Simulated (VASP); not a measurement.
# BePd (Pm-3m) in VASP: further runs

BePd is run at these levels: PBEsol; tasks: single point, relaxation of cell and atoms.

Everything below comes from runs of VASP 6.6.1. Logs are shortened: lines on timing, memory, paths and dates and some standing lists are left out, and cuts for length are marked.

## 1. The cell of the first run

The structure is cubic, space group Pm-3m (No. 221). The conventional cell has a = 2.798 Å, b = 2.798 Å, c = 2.798 Å, α = 90.00°, β = 90.00°, γ = 90.00°. Be (site symmetry m-3m) has 8 Pd at 2.42 Å and 6 Be at 2.80 Å within 3.2 Å. Pd (site symmetry m-3m) has 8 Be at 2.42 Å and 6 Pd at 2.80 Å within 3.2 Å.

## 2. Single point, PBEsol

Contents of INCAR:

```
PREC = Accurate
ENCUT = 520
EDIFF = 1E-7
ISMEAR = 0
SIGMA = 0.05
LREAL = F
LASPH = T
NELM = 80
ALGO = Normal
ISIF = 2
LWAVE = F
LCHARG = T
GGA = PS
LELF = T
LVHAR = T
NBANDS = 13
```

Contents of KPOINTS:

```
regular mesh
0
Gamma
  9 9 9
```

Contents of POSCAR:

```
BePd
1.0
    2.7975140354      0.0000000000      0.0000000000
    0.0000000000      2.7975140354      0.0000000000
    0.0000000000      0.0000000000      2.7975140354
Be Pd
1 1
Direct
    0.0000000000      0.0000000000      0.0000000000
    0.5000000000      0.5000000000      0.5000000000
```

Potentials or basis: VASP PAW PBE potentials, release 64 (Be, Pd).

Launch:

```
$ cat potpaw_PBE.64/Be/POTCAR potpaw_PBE.64/Pd/POTCAR > POTCAR
$ mpirun -np 1 vasp_std > vasp.out
```

OUTCAR:

```text
PREC = Accurate
   ENCUT = 520
   EDIFF = 1E-7
   ISMEAR = 0
   LREAL = F
   LASPH = T
   NELM = 80
   ISIF = 2
   GGA = PS

 ion  position               nearest neighbor table
   1  0.000  0.000  0.000-   2 2.42   2 2.42   2 2.42   2 2.42   2 2.42   2 2.42   2 2.42   2 2.42

   2  0.500  0.500  0.500-   1 2.42   1 2.42   1 2.42   1 2.42   1 2.42   1 2.42   1 2.42   1 2.42

  LATTYP: Found a simple cubic cell.
 ALAT       =     2.7975140354

  Lattice vectors:

 A1 = (   2.7975140354,   0.0000000000,   0.0000000000)
 A2 = (   0.0000000000,   2.7975140354,   0.0000000000)
 A3 = (   0.0000000000,   0.0000000000,   2.7975140354)

Analysis of symmetry for initial positions (statically):
=====================================================================
 Subroutine PRICEL returns:
 Original cell was already a primitive cell.

 Routine SETGRP: Setting up the symmetry group for a
 simple cubic supercell.

 Subroutine GETGRP returns: Found 48 space group operations
 (whereof 48 operations were pure point group operations)
 out of a pool of 48 trial point group operations.

The static configuration has the point symmetry O_h .

Analysis of symmetry for dynamics (positions and initial velocities):
=====================================================================
 Subroutine PRICEL returns:
 Original cell was already a primitive cell.

 Routine SETGRP: Setting up the symmetry group for a
 simple cubic supercell.

 Subroutine GETGRP returns: Found 48 space group operations
 (whereof 48 operations were pure point group operations)
 out of a pool of 48 trial point group operations.

The dynamic configuration has the point symmetry O_h .

 Subroutine INISYM returns: Found 48 space group operations
 (whereof 48 operations are pure point group operations),
 and found     1 'primitive' translations

----------------------------------------------------------------------------------------

                                     Primitive cell

  volume of cell :      21.8936

  direct lattice vectors                    reciprocal lattice vectors
     2.797514035  0.000000000  0.000000000     0.357460226  0.000000000  0.000000000
     0.000000000  2.797514035  0.000000000     0.000000000  0.357460226  0.000000000
     0.000000000  0.000000000  2.797514035     0.000000000  0.000000000  0.357460226

  length of vectors
     2.797514035  2.797514035  2.797514035     0.357460226  0.357460226  0.357460226

  position of ions in fractional coordinates (direct lattice)
     0.000000000  0.000000000  0.000000000
     0.500000000  0.500000000  0.500000000

  ion indices of the primitive-cell ions
   primitive index   ion index
                 1           1
                 2           2

----------------------------------------------------------------------------------------

 KPOINTS: regular mesh

Automatic generation of k-mesh.
 Grid dimensions read from file:
 generate k-points for:    9    9    9

 Generating k-lattice:

  Cartesian coordinates                     Fractional coordinates (reciprocal lattice)
     0.039717803  0.000000000  0.000000000     0.111111111  0.000000000  0.000000000
     0.000000000  0.039717803  0.000000000     0.000000000  0.111111111  0.000000000
     0.000000000  0.000000000  0.039717803     0.000000000  0.000000000  0.111111111

  Length of vectors
     0.039717803  0.039717803  0.039717803

  Shift w.r.t. Gamma in fractional coordinates (k-lattice)
     0.000000000  0.000000000  0.000000000

 Subroutine IBZKPT returns following result:
 ===========================================

 Found     35 irreducible k-points:

 Following reciprocal coordinates:
            Coordinates               Weight
  0.000000  0.000000  0.000000      1.000000
  0.111111  0.000000  0.000000      6.000000
  0.222222  0.000000  0.000000      6.000000
  0.333333  0.000000  0.000000      6.000000
  0.444444  0.000000  0.000000      6.000000
  0.111111  0.111111  0.000000     12.000000
[... 16 lines left out ...]
  0.333333  0.333333  0.111111     24.000000
  0.444444  0.333333  0.111111     48.000000
 [... further k-points ...]
   k-points           NKPTS =     35   k-points in BZ     NKDIM =     35   number of bands    NBANDS=     13
   number of dos      NEDOS =    301   number of ions     NIONS =      2
   total plane-waves  NPLWV =  13824
   dimension x,y,z NGX =    24 NGY =   24 NGZ =   24
   dimension x,y,z NGXF=    48 NGYF=   48 NGZF=   48
   ions per type =               1   1
   NGX,Y,Z   is equivalent  to a cutoff of  14.26, 14.26, 14.26 a.u.
   NGXF,Y,Z  is equivalent  to a cutoff of  28.52, 28.52, 28.52 a.u.
 SYSTEM =  unknown system
   PREC   = accura    normal or accurate (medium, high low for compatibility)
   ISTART =      0    job   : 0-new  1-cont  2-samecut
   ICHARG =      2    charge: 1-file 2-atom 10-const
   ISPIN  =      1    spin polarized calculation?
   LNONCOLLINEAR =      F non collinear calculations
   LSORBIT =      F    spin-orbit coupling
   LASPH  =      T    aspherical Exc in radial PAW
   ENCUT  =  520.0 eV  38.22 Ry    6.18 a.u.   5.20  5.20  5.20*2*pi/ulx,y,z
   NELM   =     80;   NELMIN=  2; NELMDL= -5     # of ELM steps
   EDIFF  = 0.1E-06   stopping-criterion for ELM
   LREAL  =      F    real-space projection
   EDIFFG = 0.1E-05   stopping-criterion for IOM
   NSW    =      0    number of steps for IOM
   IBRION =     -1    ionic relax: 0-MD 1-quasi-New 2-CG
   NFREE  =      0    steps in history (QN), initial steepest desc. (CG)
   ISIF   =      2    stress and relaxation
   ISYM   =      2    0-nonsym 1-usesym 2-fastsym
   POTIM  = 0.5000    time-step for ionic-motion
   TEBEG  =    0.0;   TEEND  =   0.0 temperature during run
   PSTRESS=    0.0 pullay stress
   NELECT =      12.0000    total number of electrons
   NUPDOWN=      -1.0000    fix difference up-down
   EMIN   =  10.00;   EMAX   =-10.00  energy-range for DOS
   EFERMI =   0.00;   METHOD = LEGACY
   ISMEAR =     0;   SIGMA  =   0.05  broadening in eV -4-tet -1-fermi 0-gaus
   EFERMI_NEDOS =   21; number of points for ismear=-14 and -15
   IALGO  =     38    algorithm
   IMIX   =      4    mixing-type and parameters
     AMIX     =   0.40;   BMIX     =  1.00
     AMIX_MAG =   1.60;   BMIX_MAG =  1.00
  volume/ion in A,a.u.               =      10.95        73.87
  Fermi-wavevector in a.u.,A,eV,Ry     =   1.339768  2.531795 24.422167  1.794979
  Thomas-Fermi vector in A             =   2.468134
   LORBIT       =      0    0 simple, 1 ext, 2 COOP (PROOUT), +10 PAW based schemes
   GGA     = PS    functional components
   LHFCALC =     F    Hartree Fock is set to
   AEXX    =    0.0000 exact exchange contribution
   IVDW    =     0    specifies the selected vdW correction
   LEPSILON=     F    determine dielectric tensor
   LRPA    =     F    only Hartree local field effects (RPA)
 non-spin polarized calculation
 Gauss-broadening in eV      SIGMA  =   0.05
  energy-cutoff  :      520.00
  volume of cell :       21.89
 maximum number of plane-waves:       619
 NGX is ok and might be reduce to    24
   NGX = 11   NGY = 11   NGZ = 11

 number of electron      12.0000005 magnetization

 Free energy of the ion-electron system (eV)
  ---------------------------------------------------
  ext. energy  EPLUGINS =         0.00000000
  ---------------------------------------------------
  free energy    TOTEN  =       -11.20608017 eV

  energy without entropy =      -11.20408398  energy(sigma->0) =      -11.20508207

 E-fermi :  10.1623     XC(G=0): -12.5906

 val. band max:        9.9525410525   @ k =   0.4444   0.3333   0.0000
 cond. band min:      10.1652601684   @ k =   0.4444   0.0000   0.0000
 fundamental gap:      0.2127191160
 Fermi energy:        10.1623318558

 k-point     1 :       0.0000    0.0000    0.0000
  band No.  band energies     occupation
      1       0.2164      2.00000
      2       4.3057      2.00000
      3       4.3057      2.00000
      4       7.6709      2.00000
      5       7.6709      2.00000
      6       7.6709      2.00000
      7      15.4385      0.00000
      8      15.4385      0.00000
      9      15.4385      0.00000
     10      24.4357      0.00000
     11      24.4357      0.00000
     12      27.1377      0.00000
     13      33.6317      0.00000

 k-point     2 :       0.1111    0.0000    0.0000
  band No.  band energies     occupation
      1       0.4548      2.00000
      2       4.3605      2.00000
      3       4.4311      2.00000
      4       7.4366      2.00000
      5       7.4366      2.00000
      6       7.6878      2.00000
      7      14.5757      0.00000
      8      15.8923      0.00000
      9      15.8923      0.00000
     10      24.0275      0.00000
     11      25.2039      0.00000
     12      27.3499      0.00000
     13      32.8097      0.00000

 k-point     3 :       0.2222    0.0000    0.0000
  band No.  band energies     occupation
      1       1.1120      2.00000
      2       4.5030      2.00000
      3       4.7562      2.00000
      4       6.9156      2.00000
      5       6.9156      2.00000
      6       7.7308      2.00000
      7      12.8259      0.00000
      8      17.0710      0.00000
      9      17.0710      0.00000
     10      23.0766      0.00000
     11      25.7841      0.00000
     12      28.4180      0.00000
     13      29.9907      0.00000

 k-point     4 :       0.3333    0.0000    0.0000
  band No.  band energies     occupation
      1       2.0036      2.00000
      2       4.6725      2.00000
      3       5.1111      2.00000
      4       6.4105      2.00000
      5       6.4105      2.00000
      6       7.7802      2.00000
      7      11.1676      0.00000
      8      18.6376      0.00000
      9      18.6376      0.00000
     10      22.1051      0.00000
     11      25.7619      0.00000
     12      27.2191      0.00000
     13      27.2191      0.00000

 k-point     5 :       0.4444    0.0000    0.0000
  band No.  band energies     occupation
      1       2.7487      2.00000
      2       4.7877      2.00000
      3       5.2684      2.00000
      4       6.1162      2.00000
      5       6.1162      2.00000
      6       7.8127      2.00000
      7      10.1653      0.93399
      8      20.1038      0.00000
      9      20.1038      0.00000
     10      21.5178      0.00000
     11      25.1535      0.00000
     12      25.1535      0.00000
     13      25.8640      0.00000
[... 257 lines left out ...]
 k-point    22 :       0.4444    0.2222    0.1111
  band No.  band energies     occupation
      1       3.7014      2.00000
      2       4.3338      2.00000
      3       5.4980      2.00000
      4       5.6974      2.00000
      5       7.1051      2.00000
      6       7.8609      2.00000
      7      10.3794      0.00000
      8      17.3490      0.00000
      9      18.8619      0.00000
     10      20.1154      0.00000
     11      24.3470      0.00000
     12      25.5807      0.00000
     13      27.4823      0.00000

 k-point    23 :       0.3333    0.3333    0.1111
  band No.  band energies     occupation
      1       3.3641      2.00000
      2       4.6370      2.00000
      3       5.8136      2.00000
      4       6.0675      2.00000
      5       6.9949      2.00000
      6       7.2358      2.00000
      7      11.5634      0.00000
      8      15.7344      0.00000
      9      18.4883      0.00000
     10      19.5190      0.00000
     11      25.1613      0.00000
     12      26.2560      0.00000
     13      28.2329      0.00000

 k-point    24 :       0.4444    0.3333    0.1111
  band No.  band energies     occupation
      1       3.4428      2.00000
      2       4.7661      2.00000
      3       5.7264      2.00000
      4       6.0272      2.00000
      5       7.1787      2.00000
      6       8.3679      2.00000
      7      10.3559      0.00000
      8      16.3464      0.00000
      9      17.8263      0.00000
     10      18.6648      0.00000
     11      24.8063      0.00000
     12      25.3128      0.00000
     13      29.5196      0.00000

 [... further k-points ...]
[... 5 lines left out ...]
  --------------------------------------------------------------------------------------
  -------------------------------------------------------------------------------------
  Total        0.0133290      0.0133290      0.0133290     -0.0000000     -0.0000000      0.0000000
  in kB        0.9754206      0.9754206      0.9754206     -0.0000000     -0.0000000      0.0000000
  external PRESSURE =       0.9754206 kB  Pullay stress =       0.0000000 kB

 VOLUME and BASIS-vectors are now :
 -----------------------------------------------------------------------------
  energy-cutoff  :      520.00
  volume of cell :       21.89
      direct lattice vectors                 reciprocal lattice vectors
     2.797514035  0.000000000  0.000000000     0.357460226  0.000000000  0.000000000
     0.000000000  2.797514035  0.000000000     0.000000000  0.357460226  0.000000000
     0.000000000  0.000000000  2.797514035     0.000000000  0.000000000  0.357460226

 POSITION                                       TOTAL-FORCE (eV/Angst)
 -----------------------------------------------------------------------------------
      0.00000      0.00000      0.00000         0.000000      0.000000      0.000000
      1.39876      1.39876      1.39876         0.000000      0.000000      0.000000
 -----------------------------------------------------------------------------------
    total drift:                                0.000000     -0.000000     -0.000000

  FREE ENERGIE OF THE ION-ELECTRON SYSTEM (eV)
  ---------------------------------------------------
  free  energy   TOTEN  =       -11.2060801713 eV

  energy  without entropy=      -11.2040839756  energy(sigma->0) =      -11.20508207
```

Run time: 5 s. Hardware: 1 thread of Intel Xeon 6975P-C (Granite Rapids), shared host; peak memory 0.14 GiB.

What came out:

```yaml
Free_energy: -11.2061 eV
Pressure: 0.1 GPa
Band_gap_on_the_k_mesh: zero (band 6 reaches 13.59 eV, above the bottom of band 7 at 9.31 eV)
```

Caveat: the PAW data sets were made with another functional, which shifts forces and pressure a little.

## 3. Relaxation of cell and atoms, PBEsol

This run uses another cell than the first one, of 11.13 Å³/atom, 1.017 times its volume.

Contents of INCAR:

```
SYSTEM = BePd
PREC = Accurate ; ENCUT = 600
EDIFF = 1E-7 ; ISMEAR = 0
SIGMA = 0.05 ; LREAL = .False.
LASPH = .True. ; NELM = 100
ALGO = Normal ; ISIF = 3
LWAVE = .False. ; LCHARG = .False.
GGA = PS ; IBRION = 2
NSW = 80 ; EDIFFG = -0.02
```

Contents of KPOINTS:

```
regular mesh
0
Gamma
  9 9 9
  0 0 0
```

Contents of POSCAR:

```
BePd
1.0
    2.8130000000      0.0000000000      0.0000000000
    0.0000000000      2.8130000000      0.0000000000
    0.0000000000      0.0000000000      2.8130000000
Be Pd
1 1
Direct
    0.0000000000      0.0000000000      0.0000000000
    0.5000000000      0.5000000000      0.5000000000
```

Potentials or basis: VASP PAW PBE potentials, release 64 (Be, Pd).

Launch:

```
$ cat potpaw_PBE.64/Be/POTCAR potpaw_PBE.64/Pd/POTCAR > POTCAR
$ mpirun -np 1 vasp_std > vasp.out
```

Wall time 9.7 s (1 thread of Intel Xeon 6975P-C (Granite Rapids), shared host); peak memory 0.15 GiB.

It converged, with:

```yaml
Free_energy: -11.2065 eV
Relaxed_volume: 10.95 Å³/atom
Relaxed_cell: a = 2.798 Å, b = 2.798 Å, c = 2.798 Å, α = 90.00°, β = 90.00°, γ = 90.00°
Space_group_after_relaxing_to_0.05_Å: Pm-3m (No. 221)
Energy_gained_by_relaxing: 1.7 meV/atom
Ionic_steps: 3
Pressure_after_relaxing: 0.0 GPa
Band_gap_on_the_k_mesh: zero (band 6 reaches 13.58 eV, above the bottom of band 7 at 9.30 eV)
```

Step by step:
| step | energy change (eV) | largest force (eV/Å) | pressure (GPa) | volume (Å³) |
| --- | --- | --- | --- | --- |
| 1 | 0.0000 | 0.0000 | -3.00 | 22.26 |
| 2 | -0.0007 | 0.0000 | 2.84 | 21.59 |
| 3 | -0.0034 | 0.0000 | 0.01 | 21.90 |

Final structure:
```yaml
crystal:
  lattice:
    - [2.79791, 0.00000, 0.00000]
    - [0.00000, 2.79791, 0.00000]
    - [0.00000, 0.00000, 2.79791]
  atoms:
    - { symbol: Be, position: [0.00000, 0.00000, 0.00000] }
    - { symbol: Pd, position: [0.50000, 0.50000, 0.50000] }
```

Levels at points of the mesh, in eV from the Fermi level:
| k point | band 4 | band 5 | band 6 | band 7 | band 8 | band 9 |
| --- | --- | --- | --- | --- | --- | --- |
| (0.00, 0.00, 0.00) | -2.49 | -2.49 | -2.49 | 5.28 | 5.28 | 5.28 |

Caveat: the PAW data sets were made with another functional, which shifts forces and pressure a little.
